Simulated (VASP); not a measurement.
# IrRh3 (I4/mmm) in VASP: further runs, part 2 of 2

VASP 6.6.1. Earlier steps stand in the parts before.

### Step 4. Single point, r2SCAN

Input file POSCAR:

```
IrRh3
1.0
   -1.9067779000      1.9067779000      3.8194863000
    1.9067779000     -1.9067779000      3.8194863000
    1.9067779000      1.9067779000     -3.8194863000
Ir Rh
1 3
Direct
    0.0000000000      0.0000000000      0.0000000000
    0.5000000000      0.5000000000      0.0000000000
    0.2500000000      0.7500000000      0.5000000000
    0.7500000000      0.2500000000      0.5000000000
```

Input file INCAR.step1:

```
SYSTEM = IrRh3
PREC     = Accurate       ! precision mode
ENCUT    = 550            ! plane-wave cutoff, eV
ISMEAR   = -1             ! smearing method
SIGMA    = 0.05           ! smearing width, eV
LREAL    = .FALSE.        ! projectors in reciprocal space
LASPH    = .TRUE.         ! aspherical terms in the spheres
NELM     = 120            ! most SCF steps
NBANDS   = 35             ! bands
GGA      = PE             ! functional
ALGO     = Normal         ! electronic algorithm
EDIFF    = 1E-5           ! SCF threshold, eV
LWAVE    = .TRUE.         ! write WAVECAR
LCHARG   = .FALSE.        ! write CHGCAR
GGA_COMPAT= .FALSE.
```

Input file INCAR.step2:

```
SYSTEM = IrRh3
PREC     = Accurate       ! precision mode
ENCUT    = 550            ! plane-wave cutoff, eV
EDIFF    = 1E-6           ! SCF threshold, eV
ISMEAR   = -1             ! smearing method
SIGMA    = 0.05           ! smearing width, eV
LREAL    = .FALSE.        ! projectors in reciprocal space
LASPH    = .TRUE.         ! aspherical terms in the spheres
NELM     = 120            ! most SCF steps
ALGO     = Normal         ! electronic algorithm
ISIF     = 2              ! what is computed and relaxed
LWAVE    = .FALSE.        ! write WAVECAR
LCHARG   = .FALSE.        ! write CHGCAR
METAGGA  = R2SCAN         ! meta-GGA
LMIXTAU  = .TRUE.       
NBANDS   = 35             ! bands
ISTART   = 1            
GGA_COMPAT= .FALSE.
```

Input file KPOINTS:

```
Automatic mesh
0
G
  10 10 10
  0 0 0
```

Potentials or basis: VASP PAW PBE potentials, release 64 (Ir, Rh_pv).

Started as:

```bash
$ cat potpaw_PBE.64/Ir/POTCAR potpaw_PBE.64/Rh_pv/POTCAR > POTCAR
$ cp INCAR.step1 INCAR
$ mpirun -np 1 vasp_std > vasp.out
$ cp INCAR.step2 INCAR
$ mpirun -np 1 vasp_std > vasp.out
```

OUTCAR:

```text
SYSTEM = IrRh3
   PREC = Accurate
   ENCUT = 550
   EDIFF = 1E-6
   ISMEAR = -1
   LREAL = .FALSE.
   LASPH = .TRUE.
   NELM = 120
   ISIF = 2
   METAGGA = R2SCAN
   ISTART = 1

 ion  position               nearest neighbor table
   1  0.000  0.000  0.000-   2 2.70   2 2.70   2 2.70   2 2.70   4 2.70   3 2.70   4 2.70   3 2.70
                             4 2.70   4 2.70   3 2.70   3 2.70
   2  0.500  0.500  0.000-   1 2.70   1 2.70   1 2.70   1 2.70   4 2.70   3 2.70   4 2.70   3 2.70
                             3 2.70   3 2.70   4 2.70   4 2.70
   3  0.250  0.750  0.500-   4 2.70   4 2.70   4 2.70   4 2.70   2 2.70   1 2.70   2 2.70   1 2.70
                             1 2.70   1 2.70   2 2.70   2 2.70
   4  0.750  0.250  0.500-   3 2.70   3 2.70   3 2.70   3 2.70   2 2.70   1 2.70   2 2.70   1 2.70
                             2 2.70   2 2.70   1 2.70   1 2.70

  LATTYP: Found a body centered tetragonal cell.
 ALAT       =     3.8135558000
 C/A-ratio  =     2.0031102207

  Lattice vectors:

 A1 = (  -1.9067779000,   1.9067779000,   3.8194863000)
 A2 = (   1.9067779000,  -1.9067779000,   3.8194863000)
 A3 = (   1.9067779000,   1.9067779000,  -3.8194863000)

[... 176 lines left out ...]

 E-fermi :  11.2399     XC(G=0): -15.2222

 val. band max:       11.2357115037   @ k =  -0.1000   0.2000   0.1000
 cond. band min:      11.2463418010   @ k =  -0.4000   0.4000   0.4000
 fundamental gap:      0.0106302973
 Fermi energy:        11.2399438780

 k-point     1 :       0.0000    0.0000    0.0000
  band No.  band energies     occupation
      1     -37.2105      2.00000
      2     -37.1532      2.00000
      3     -37.1532      2.00000
      4     -36.9577      2.00000
      5     -36.9577      2.00000
      6     -36.9543      2.00000
[... 901 lines left out ...]
     34      20.2530      0.00000
     35      21.7806      0.00000

 [... further k-points ...]

------------------------ aborting loop because EDIFF is reached ----------------------------------------

  FORCE on cell =-STRESS in cart. coord.  units (eV):
  Direction    XX          YY          ZZ          XY          YZ          ZX
  --------------------------------------------------------------------------------------
  -------------------------------------------------------------------------------------
  Total        0.0124325      0.0124325     -0.0221817      0.0000000      0.0000000      0.0000000
  in kB        0.3585961      0.3585961     -0.6397930      0.0000000      0.0000000      0.0000000
  external PRESSURE =       0.0257998 kB  Pullay stress =       0.0000000 kB

 VOLUME and BASIS-vectors are now :
 -----------------------------------------------------------------------------
  energy-cutoff  :      550.00
  volume of cell :       55.55
      direct lattice vectors                 reciprocal lattice vectors
    -1.906777900  1.906777900  3.819486300     0.000000000  0.262222464  0.130907656
     1.906777900 -1.906777900  3.819486300     0.262222464  0.000000000  0.130907656
     1.906777900  1.906777900 -3.819486300     0.262222464  0.262222464  0.000000000

 POSITION                                       TOTAL-FORCE (eV/Angst)
 -----------------------------------------------------------------------------------
      0.00000      0.00000      0.00000        -0.000000     -0.000000     -0.000000
      0.00000      0.00000      3.81949        -0.000000     -0.000000     -0.000000
      1.90678     -0.00000      1.90974        -0.000000      0.000000      0.000000
     -0.00000      1.90678      1.90974         0.000000     -0.000000      0.000000
 -----------------------------------------------------------------------------------
    total drift:                               -0.000000      0.000000      0.000000

  FREE ENERGIE OF THE ION-ELECTRON SYSTEM (eV)
  ---------------------------------------------------
  free  energy   TOTEN  =      -124.8695958611 eV

  energy  without entropy=     -124.8327056692  energy(sigma->0) =     -124.85115077
```

OUTCAR.step1:

```text
SYSTEM = IrRh3
   PREC = Accurate
   ENCUT = 550
   ISMEAR = -1
   LREAL = .FALSE.
   LASPH = .TRUE.
[... 1144 lines left out ...]
      0.00000      0.00000      3.81949        -0.000000      0.000000     -0.000000
      1.90678     -0.00000      1.90974         0.000000      0.000000     -0.000000
     -0.00000      1.90678      1.90974        -0.000000     -0.000000      0.000000
 -----------------------------------------------------------------------------------
    total drift:                               -0.000000      0.000000      0.000000

  FREE ENERGIE OF THE ION-ELECTRON SYSTEM (eV)
  ---------------------------------------------------
  free  energy   TOTEN  =       -30.6970628332 eV

  energy  without entropy=      -30.6584257571  energy(sigma->0) =      -30.67774430
```

OSZICAR.step1:

```text
N       E                     dE             d eps       ncg     rms          rms(c)
DAV:   1     0.691300567579E+03    0.69130E+03   -0.32955E+04  7364   0.181E+03
DAV:   2    -0.677851253366E+01   -0.69808E+03   -0.67890E+03  7296   0.557E+02
DAV:   3    -0.323633205112E+02   -0.25585E+02   -0.24616E+02  7845   0.115E+02
DAV:   4    -0.328280790896E+02   -0.46476E+00   -0.46258E+00  7762   0.156E+01
DAV:   5    -0.328381921290E+02   -0.10113E-01   -0.10111E-01  8216   0.240E+00    0.225E+01
DAV:   6    -0.309523657742E+02    0.18858E+01   -0.58831E+00  7806   0.204E+01    0.882E+00
DAV:   7    -0.314893581765E+02   -0.53699E+00   -0.52000E+00  9022   0.200E+01    0.876E+00
DAV:   8    -0.307069744553E+02    0.78238E+00   -0.24171E+00  8903   0.130E+01    0.234E+00
DAV:   9    -0.307215334333E+02   -0.14559E-01   -0.15377E-01  7589   0.476E+00    0.149E+00
DAV:  10    -0.306980784915E+02    0.23455E-01   -0.40363E-02  7648   0.253E+00    0.368E-01
DAV:  11    -0.306970313767E+02    0.10471E-02   -0.55776E-03  7719   0.775E-01    0.494E-02
DAV:  12    -0.306970696155E+02   -0.38239E-04   -0.31886E-04  7575   0.181E-01    0.280E-02
DAV:  13    -0.306970628332E+02    0.67824E-05   -0.15548E-05  4241   0.551E-02
   1 F= -.30697063E+02 E0= -.30677744E+02  d E =-.386371E-01
```

It took 11 min on 1 thread of Intel Xeon 6975P-C, shared host; peak memory 0.34 GiB.

What came out:

| Item | Value |
| --- | --- |
| Free energy | -124.8696 eV |
| Pressure | 0.0 GPa |
| Band gap on the k mesh | zero (band 27 reaches 12.16 eV, above the bottom of band 28 at 10.29 eV) |

Stress tensor (GPa, compression positive):
```
 0.04  0.00  0.00
 0.00  0.04  0.00
 0.00  0.00 -0.06
```

Caveat: the PAW data sets were made with another functional, which shifts forces and pressure a little; spin-orbit coupling is left out, which moves the levels of the heavy elements.

### Step 5. Summary

| level | potentials or basis | cutoff (eV) | gap on the mesh (eV) | pressure (GPa) |
| --- | --- | --- | --- | --- |
| PBEsol | VASP PAW PBE potentials, release 64 (Ir, Rh_pv) | 500 | none | -5.7 |
| LDA | VASP PAW LDA potentials, release 64 (Ir, Rh_pv) | 500 | none | -10.7 |
| r2SCAN | VASP PAW PBE potentials, release 64 (Ir, Rh_pv) | 550 | none | 0.0 |

Alike in all rows: task single point; no spin polarisation; cell as given; k mesh 10 × 10 × 10; smearing fermi-dirac 0.05 eV.

Caveats: spin-orbit coupling is left out, which moves the levels of the heavy elements; the PAW data sets were made with another functional, which shifts forces and pressure a little (some runs).

Absolute energies hang on the potentials; compare differences alone.
